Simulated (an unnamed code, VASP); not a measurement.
# Cross-check of MnSb between VASP and the unnamed code

Wanted: the spread between two codes on one cell, functional and k mesh. The structure shown is frame 72 of VASP's trajectory.

Main program and level: unnamed code; plane waves, with VASP 6.6.1 beside it; single point at PBE.

## 1. Starting point

The cell holds 48 atoms: 24 Sb and 24 Mn. Its edges and angles: a = 9.147 Å, b = 9.147 Å, c = 21.056 Å, α = 120.0°, β = 120.0°, γ = 103.5°. It derives from MnSb.

## 2. VASP: dynamics, PBE

This run makes the geometry at which the two programs are then compared.

Lines of VASP's logs that name or quote its potential files are left out.

INCAR reads:

```
SYSTEM = MnSb
PREC = Normal
ENCUT = 230
EDIFF = 1E-04
NELM = 120
ISMEAR = -1
SIGMA = 0.0259
LREAL = Auto
ALGO = VeryFast
GGA = PE
LWAVE = .FALSE.
LCHARG = .FALSE.
NCORE = 4
IBRION = 0
NSW = 72
POTIM = 2
TEBEG = 300
TEEND = 300
ISYM = 0
ISIF = 2
NELMIN = 4
MAXMIX = 40
NBLOCK = 1
RANDOM_SEED = 896 0 0
NWRITE = 1
MDALGO = 2
SMASS = 1
```

POSCAR reads:

```
MnSb
   1.00000000000000
    -6.2219562555000003    3.5922481190000002    5.6618837996000000
     6.2219562555000003   -3.5922481190000002    5.6618837996000000
     6.2219562557000003   10.7767443570000001  -16.9856513989000000
  Sb              Mn
    24    24
Direct
     0.5535998126553954    0.7760173496204261    0.1429571057402924
     0.2030494908029500    0.2266949066554412    0.1591266372060315
     0.0745743395384212    0.9156263740094019    0.3882739253822350
     0.7825197179161580    0.2930018556349046    0.4034391814151397
     0.4519783783239521    0.6600479039333639    0.4638785848152364
     0.8723369626011951    0.1122228416573926    0.4731810702300577
     1.0074365435499546    0.6711561274340131    0.6449863019782446
     0.4781776837240668    0.2087763904599086    0.6544203644384773
     0.4304199273478797    0.6611759884460895    0.8103133672592631
     0.1163821047519907    0.2418442148146117    0.8523912404473252
    -0.0183670167364349    0.5790576033854549   -0.0181893794016745
     0.6368699032989062    0.3498345021927764    1.0164159504587806
     0.6166943168197623    0.4866091050861702    0.1984259219102766
     0.0638867239291756    0.8977677188546076    0.1869369877008473
     0.8919532076859259    0.2698363809472539    0.2174042721546225
     0.3175043078149395    0.7020551410675639    0.3067318234351770
     0.5939023314255836    0.4273976005256398    0.5734071482979346
     0.0174941892629275    0.8047759704842584    0.5087087040002617
     0.8494456255221714    0.1444294536303453    0.6495330412311616
     0.4452461246700688    0.7402127883231957    0.6377268032519463
     0.4881316391882071    0.2783694302540980    0.8195767082867441
     0.8482868359799620    0.7136941927997204    0.8509022579202121
     0.9673801013994210    0.2715234806106155    0.0175546194510792
     0.2966149295533228    0.7630370923784269    0.9628649739370192
     0.2848819564492707    0.2457604793907048    1.0067846099677549
     0.8251498645528014    0.8071378281543037    1.0162582446392399
     0.8024691130100371    0.0435303824210648    0.0436210628575828
     0.3453672194222512    0.8410772717609957    0.2004669721334147
     0.1177708712467808    0.2397765462146093    0.3539571161409004
     0.4717164143779189    0.7149702262570992    0.2397853470118969
     0.6129579078623612    0.1441237181959041    0.4931430280463115
     0.1844829350354455    0.5142853958676298    0.4617790562768441
     0.2180688689985525    0.2535596317051943    0.6672714335831310
     0.8696305557542197    0.7859677935867548    0.7445786075376486
     0.6902888880686231    0.1463170576569728    0.8413889181851368
     0.2016525113215288    1.0138470926885343    0.9054043407815802
     0.2852045429050143    0.0785085014364769    0.0517109143042417
     0.6337495527794756    0.6204817230602254   -0.0022339036320338
     0.4826039736689671    0.0594877439013453    0.1816584292720251
     0.9207022307918302    0.5611243483090497    0.2056536356167975
     0.8893314988907609    0.0773351908349404    0.3469091984778632
     0.5630586251619198    0.3312065556035063    0.2817958971029747
     0.3822186886942784   -0.0856236843583109    0.4682541847401214
     0.2473122532001020    0.3235047200447667    0.5205469755258079
     0.0752126130951583    1.0284365034131144    0.6957547254015525
     0.4559362072987436    0.4895116470425169    0.6888947416188483
     0.4549289144903336    1.0097867372509994    0.8457500730281748
     0.8820112541902480    0.3842629669193530    0.8052678445459013

 -0.33332518E-02 -0.10102018E-02  0.22426519E-02
 -0.71032376E-03  0.53607976E-02  0.68523461E-04
  0.18913407E-02 -0.44952702E-02  0.23457696E-02
 -0.44971768E-03  0.75197692E-03 -0.13460359E-02
 -0.21816327E-02  0.70844122E-03  0.43241012E-02
  0.74566423E-02  0.20475182E-02 -0.26300512E-03
 -0.61214182E-02  0.47401609E-02  0.35368876E-02
 -0.12854643E-02 -0.11861211E-02 -0.14113320E-03
  0.15739293E-02 -0.25906491E-02  0.54007940E-03
  0.30351490E-02  0.47706640E-03 -0.24692113E-03
 -0.29166588E-02  0.45233352E-02  0.14982849E-02
 -0.18371247E-02  0.32704357E-02  0.19114914E-02
 -0.11615845E-02  0.35290710E-02 -0.98257783E-03
  0.46273432E-02 -0.50289223E-02 -0.30614553E-02
 -0.24255677E-03 -0.34989659E-02  0.20973831E-02
  0.25376825E-02  0.15100249E-03  0.40304999E-02
  0.80243130E-03  0.22417658E-02 -0.76791578E-02
 -0.16088470E-04 -0.21788385E-02  0.12054902E-02
  0.18949243E-02  0.23546397E-02  0.15058554E-02
 -0.30653577E-02 -0.13444434E-02  0.55641984E-02
 -0.16404821E-02  0.22580860E-02  0.37857725E-02
  0.20738090E-02  0.60460513E-03  0.14461001E-04
 -0.25805644E-02 -0.10128113E-02  0.15765211E-02
  0.48743694E-02 -0.10448355E-02  0.18253201E-03
 -0.43985149E-02  0.60616872E-02 -0.46119713E-02
 -0.13393056E-02 -0.33664829E-02 -0.56973081E-04
 -0.14168338E-02  0.13954358E-02 -0.92923830E-03
 -0.89677101E-02  0.92652287E-02 -0.66337145E-03
  0.10236724E-02 -0.53341577E-02  0.28966991E-02
  0.11800797E-01 -0.35024196E-02 -0.45130869E-02
  0.47463846E-03  0.63586508E-02 -0.62447350E-03
 -0.49457977E-02 -0.20480555E-02 -0.48742246E-02
  0.13196691E-03 -0.96235005E-03 -0.69833703E-02
  0.52354312E-02 -0.75262412E-02  0.70179241E-02
 -0.53944639E-02 -0.39842143E-02 -0.12026059E-01
  0.44920075E-02  0.10794279E-01 -0.13375395E-02
 -0.34423105E-02 -0.41900012E-02  0.47605228E-02
  0.19510757E-02 -0.77268916E-02  0.11715684E-02
  0.14556807E-02 -0.85906041E-02  0.64050081E-02
  0.36541233E-02  0.73354353E-02 -0.11698663E-02
  0.50275399E-02 -0.80384047E-03 -0.48318473E-02
 -0.44760794E-02 -0.69105043E-02 -0.30840153E-02
 -0.43005418E-02 -0.24182363E-02 -0.86620169E-03
 -0.78759625E-02  0.45071910E-02 -0.50821264E-02
 -0.41390822E-02 -0.44393777E-02 -0.13914750E-02
  0.40326507E-02 -0.64823889E-02  0.30306393E-02
 -0.41907274E-02  0.66581781E-03 -0.36790233E-03
  0.88807509E-03 -0.59032663E-02 -0.23389935E-02

           1
   2.00000000000000
  0.10000000E+01  0.00000000E+00  0.00000000E+00  0.00000000E+00
  0.55371469E+00  0.77546925E+00  0.14254864E+00
  0.20455392E+00  0.22728193E+00  0.15981572E+00
  0.73737268E-01  0.91587096E+00  0.38780022E+00
  0.78249131E+00  0.29276037E+00  0.40350771E+00
  0.45293931E+00  0.66038428E+00  0.46380187E+00
  0.87286049E+00  0.11425904E+00  0.47406528E+00
  0.93807802E-02  0.67096483E+00  0.64515416E+00
  0.47782257E+00  0.20827647E+00  0.65415197E+00
  0.42979414E+00  0.66129023E+00  0.81007926E+00
  0.11647130E+00  0.24259872E+00  0.85270155E+00
  0.98315680E+00  0.57924867E+00  0.98220583E+00
  0.63811793E+00  0.35018442E+00  0.16723525E-01
  0.61750319E+00  0.48664673E+00  0.19882378E+00
  0.61946073E-01  0.89764260E+00  0.18660888E+00
  0.89134961E+00  0.26966133E+00  0.21689776E+00
  0.31825821E+00  0.70339981E+00  0.30695677E+00
  0.59317010E+00  0.42654679E+00  0.57378366E+00
  0.17100564E-01  0.80468174E+00  0.50840414E+00
  0.85036707E+00  0.14547999E+00  0.65001306E+00
  0.44585461E+00  0.74026940E+00  0.63729334E+00
  0.48942888E+00  0.27895688E+00  0.81975918E+00
  0.84845770E+00  0.71428086E+00  0.85115306E+00
  0.96737660E+00  0.27103883E+00  0.17206272E-01
  0.29635631E+00  0.76409902E+00  0.96311125E+00
  0.28575483E+00  0.24472923E+00  0.72748605E-02
  0.82420265E+00  0.80633631E+00  0.15682041E-01
  0.80269345E+00  0.43218917E-01  0.43701434E-01
  0.34782928E+00  0.84008777E+00  0.20103594E+00
  0.11679758E+00  0.23979249E+00  0.35329693E+00
  0.46994432E+00  0.71653059E+00  0.24024617E+00
  0.61461772E+00  0.14501290E+00  0.49406622E+00
  0.18305192E+00  0.51194710E+00  0.46109654E+00
  0.21656757E+00  0.25222410E+00  0.66714809E+00
  0.86877493E+00  0.78742190E+00  0.74395176E+00
  0.68705574E+00  0.14233796E+00  0.84040086E+00
  0.20442116E+00  0.16196239E-01  0.90726776E+00
  0.28487894E+00  0.77936225E-01  0.50851088E-01
  0.63180548E+00  0.62008352E+00  0.99684739E+00
  0.48134380E+00  0.59774218E-01  0.18057969E+00
  0.92253763E+00  0.56281968E+00  0.20696829E+00
  0.88825433E+00  0.77581954E-01  0.34720133E+00
  0.56059020E+00  0.32862089E+00  0.28047433E+00
  0.38139252E+00  0.91284995E+00  0.46757200E+00
  0.24766935E+00  0.32133572E+00  0.52054141E+00
  0.73731030E-01  0.26574974E-01  0.69480420E+00
  0.45466693E+00  0.49011684E+00  0.68831653E+00
  0.45504928E+00  0.88041249E-02  0.84550598E+00
  0.87995481E+00  0.38324229E+00  0.80451754E+00
  0.30790727E-03  0.63305077E-03 -0.79329824E-04
  0.69467177E-03 -0.29398158E-03 -0.79851637E-04
  0.12120273E-02  0.33748776E-02  0.47792980E-03
  0.49873328E-03  0.23297277E-03  0.81814562E-03
 -0.10625179E-02 -0.20245474E-02 -0.49097396E-04
 -0.61842965E-03 -0.11737326E-02 -0.51051884E-03
 -0.90019835E-04 -0.16674253E-03 -0.22063211E-03
  0.51702016E-03  0.16544667E-02  0.39630580E-03
 -0.11961600E-02  0.15411103E-03  0.72225234E-04
  0.38049896E-03  0.81484593E-04  0.30219550E-03
 -0.17083657E-02 -0.14954403E-02 -0.10625682E-02
  0.10116638E-03  0.57887475E-03 -0.28944328E-03
 -0.22304230E-03  0.61976771E-03 -0.46681065E-03
  0.23074545E-02  0.21217372E-02  0.11545085E-02
 -0.73542879E-03 -0.61768921E-03 -0.71528130E-03
 -0.15302078E-02  0.82031362E-03 -0.39880289E-03
 -0.59535093E-03  0.55949971E-03  0.15409947E-03
  0.18535012E-02  0.73501394E-03  0.38634138E-03
  0.19037351E-02  0.18148069E-02  0.70576228E-03
  0.10118065E-03 -0.21527187E-03  0.55133646E-03
 -0.13777156E-02 -0.29948091E-02 -0.14283802E-02
 -0.17242863E-02 -0.14989499E-03 -0.11594749E-03
 -0.72460456E-03 -0.98401411E-03  0.13881380E-03
  0.17270873E-03  0.22930785E-03  0.39316408E-03
 -0.66669824E-03 -0.25091080E-03  0.27073374E-03
 -0.11022385E-03 -0.21493448E-03  0.56938207E-04
 -0.20066776E-03 -0.16084807E-02 -0.17206428E-02
  0.87158943E-03  0.16621685E-02 -0.13371177E-04
  0.13536593E-02  0.15982571E-02  0.97428247E-03
 -0.16282990E-02  0.87897238E-03 -0.30446584E-03
 -0.48380317E-02 -0.29438159E-02 -0.58001555E-04
 -0.20069477E-02 -0.27923777E-02 -0.74162761E-03
 -0.88905756E-03 -0.19952064E-03  0.40849880E-03
  0.21700995E-02  0.16006979E-02  0.10365265E-02
  0.15678022E-02 -0.14385010E-02  0.10522647E-02
  0.64468067E-03  0.37712504E-03 -0.80310022E-05
  0.24499989E-02 -0.84441208E-03 -0.19226346E-04
  0.67156426E-05  0.32129917E-02  0.11897367E-02
  0.18100576E-02  0.19208871E-02 -0.41291685E-03
 -0.29479142E-02 -0.47133100E-02 -0.14355939E-02
 -0.15457595E-03  0.11225255E-02  0.11690667E-04
  0.21314497E-02  0.24831302E-03  0.33561509E-04
  0.42862486E-04 -0.16872105E-02 -0.72496374E-03
  0.29923408E-02 -0.23431816E-02  0.80729503E-03
 -0.68807771E-03 -0.16541617E-02 -0.11378158E-02
  0.27832755E-02  0.15585177E-02  0.75968184E-03
 -0.23768732E-02 -0.87813562E-03 -0.97001089E-03
  0.10857629E-02 -0.35503510E-03  0.64813163E-03
  0.00000000E+00  0.00000000E+00  0.00000000E+00
  0.00000000E+00  0.00000000E+00  0.00000000E+00
  0.00000000E+00  0.00000000E+00  0.00000000E+00
  0.00000000E+00  0.00000000E+00  0.00000000E+00
  0.00000000E+00  0.00000000E+00  0.00000000E+00
  0.00000000E+00  0.00000000E+00  0.00000000E+00
  0.00000000E+00  0.00000000E+00  0.00000000E+00
  0.00000000E+00  0.00000000E+00  0.00000000E+00
  0.00000000E+00  0.00000000E+00  0.00000000E+00
  0.00000000E+00  0.00000000E+00  0.00000000E+00
  0.00000000E+00  0.00000000E+00  0.00000000E+00
  0.00000000E+00  0.00000000E+00  0.00000000E+00
  0.00000000E+00  0.00000000E+00  0.00000000E+00
  0.00000000E+00  0.00000000E+00  0.00000000E+00
  0.00000000E+00  0.00000000E+00  0.00000000E+00
  0.00000000E+00  0.00000000E+00  0.00000000E+00
  0.00000000E+00  0.00000000E+00  0.00000000E+00
  0.00000000E+00  0.00000000E+00  0.00000000E+00
  0.00000000E+00  0.00000000E+00  0.00000000E+00
  0.00000000E+00  0.00000000E+00  0.00000000E+00
  0.00000000E+00  0.00000000E+00  0.00000000E+00
  0.00000000E+00  0.00000000E+00  0.00000000E+00
  0.00000000E+00  0.00000000E+00  0.00000000E+00
  0.00000000E+00  0.00000000E+00  0.00000000E+00
  0.00000000E+00  0.00000000E+00  0.00000000E+00
  0.00000000E+00  0.00000000E+00  0.00000000E+00
  0.00000000E+00  0.00000000E+00  0.00000000E+00
  0.00000000E+00  0.00000000E+00  0.00000000E+00
  0.00000000E+00  0.00000000E+00  0.00000000E+00
  0.00000000E+00  0.00000000E+00  0.00000000E+00
  0.00000000E+00  0.00000000E+00  0.00000000E+00
  0.00000000E+00  0.00000000E+00  0.00000000E+00
  0.00000000E+00  0.00000000E+00  0.00000000E+00
  0.00000000E+00  0.00000000E+00  0.00000000E+00
  0.00000000E+00  0.00000000E+00  0.00000000E+00
  0.00000000E+00  0.00000000E+00  0.00000000E+00
  0.00000000E+00  0.00000000E+00  0.00000000E+00
  0.00000000E+00  0.00000000E+00  0.00000000E+00
  0.00000000E+00  0.00000000E+00  0.00000000E+00
  0.00000000E+00  0.00000000E+00  0.00000000E+00
  0.00000000E+00  0.00000000E+00  0.00000000E+00
  0.00000000E+00  0.00000000E+00  0.00000000E+00
  0.00000000E+00  0.00000000E+00  0.00000000E+00
  0.00000000E+00  0.00000000E+00  0.00000000E+00
  0.00000000E+00  0.00000000E+00  0.00000000E+00
  0.00000000E+00  0.00000000E+00  0.00000000E+00
  0.00000000E+00  0.00000000E+00  0.00000000E+00
  0.00000000E+00  0.00000000E+00  0.00000000E+00
```

KPOINTS reads:

```
Automatic mesh
0
Gamma
2 2 2
0 0 0
```

Potentials, in the order of the species: Sb and Mn (PBE family, release 64).

On the command line:

```
$ mpirun -np 4 vasp_std
```

Numbers of over 12 decimals in the logs are rounded to 6 here.

What it wrote:

```text
[banner, memory and clock lines left out]
running    4 mpi-ranks, on    1 nodes
[...]
LDA part: xc-table for (Slater+PW92), standard interpolation
|                                                                             |
|           W    W    AA    RRRRR   N    N  II  N    N   GGGG   !!!           |
|           W    W   A  A   R    R  NN   N  II  NN   N  G    G  !!!           |
|           W    W  A    A  R    R  N N  N  II  N N  N  G       !!!           |
|           W WW W  AAAAAA  RRRRR   N  N N  II  N  N N  G  GGG   !            |
|           WW  WW  A    A  R   R   N   NN  II  N   NN  G    G                |
|           W    W  A    A  R    R  N    N  II  N    N   GGGG   !!!           |
|                                                                             |
|     The initial velocities result in a center-of-mass drift but there       |
|     must be no drift. The drift will be removed!                            |
|                                                                             |

 POSCAR, INCAR and KPOINTS ok, starting setup
[...]
Information: wavefunction orthogonal band  172  0.7842
Information: wavefunction orthogonal band  161  0.8867
Information: wavefunction orthogonal band  169  0.8937
Information: wavefunction orthogonal band  151  0.8879
Information: wavefunction orthogonal band  168  0.8972
Information: wavefunction orthogonal band  171  0.8689
Information: wavefunction orthogonal band  159  0.8921
Information: wavefunction orthogonal band  164  0.8867
Information: wavefunction orthogonal band  165  0.8541
Information: wavefunction orthogonal band  167  0.8971
Information: wavefunction orthogonal band  155  0.8998
Information: wavefunction orthogonal band  167  0.8892
Information: wavefunction orthogonal band  157  0.8973
Information: wavefunction orthogonal band  163  0.8912
Information: wavefunction orthogonal band  165  0.8888
Information: wavefunction orthogonal band  171  0.8783
Information: wavefunction orthogonal band  168  0.8980
Information: wavefunction orthogonal band  169  0.8950
Information: wavefunction orthogonal band  171  0.8896
Information: wavefunction orthogonal band  172  0.8941
Information: wavefunction orthogonal band  158  0.8943
Information: wavefunction orthogonal band  159  0.8897
Information: wavefunction orthogonal band  167  0.8835
[...]
prediction of wavefunctions
 wavefunctions rotated
```

Hardware: 4 MPI ranks of Intel Xeon 6975P-C (Granite Rapids), shared host.

From OUTCAR (step 2):

```text
  Total      -71.5004848    -69.0425627    -78.5377997     -0.0455505     -4.1961534      1.9132918
  in kB     -113.1554173   -109.2655527   -124.2925488     -0.0720874     -6.6407590      3.0279422
  external PRESSURE =    -115.5711729 kB  Pullay stress =       0.0000000 kB

 POSITION                                       TOTAL-FORCE (eV/Angst)
 -----------------------------------------------------------------------------------
      2.01020      0.76821      5.20267        -0.402048      0.021411      0.273358
      1.19978      1.73309     -0.57441        -0.022410      0.118135     -0.707427
      7.65154      1.02041     -0.72652        -0.029506     -0.319611      0.700477
     -0.29194      5.90748     -0.83210         0.297099     -0.223279     -0.439541
      4.02459      4.35507     -1.56485         0.124782      0.096327     -0.370629
     -1.74123      8.12117     -2.59077        -0.305206      0.197870      0.011170
      8.17357      4.80165     -7.04357         0.910231      0.347178     -0.221847
      2.28723      7.96175     -7.19983        -0.035518      0.169808      0.048374
      6.51805      7.90510     -7.64860        -0.554097     -0.031318      0.307764
      6.15679      8.71722    -12.47537        -0.252076      0.083216     -0.143755
      9.75768      8.70708    -13.35510         0.206446      0.005176      0.283715
     -1.63189      1.29115      5.17679         0.080848     -0.086760     -0.432110
      0.36654      2.75726      2.73895        -0.017802     -0.076412      0.338187
      6.47633     -1.17622      2.12614        -0.164877      0.296462      0.162523
[...]
-----------------------------------------------------------------------------------
    total drift:                               -0.001886      0.009131     -0.002949

  FREE ENERGIE OF THE ION-ELECTRON SYSTEM (eV)
  ---------------------------------------------------
  free  energy   TOTEN  =      -289.1580644889 eV

  energy  without entropy=     -289.0154277536  energy(sigma->0) =     -289.08674612

[... 3 further parts left out ...]
[key lines of the parts left out:]
E-fermi :   6.6747
```

This run has no spin polarisation, although Mn can carry a moment. LASPH is off, so gradient terms of the non-spherical density inside the spheres are left out; for open d or f shells this can shift gaps and moments. The data set Mn keeps the semicore shell frozen, which is cheaper and a little less accurate.

(Continued in part 2 of 2.)

[Lines on the potential files, build, host, timing and source positions are cut from VASP's logs without a mark.]

[Logs are printed without paths, hosts, clocks, repeated set-up lines and the standing remarks that a program may print on its own settings, such as how far it seeks lower states.]

[Hosts, paths, dates, database ids (printed as entryN), source tags and the programs' standing remarks are cut or masked in the printed files.]
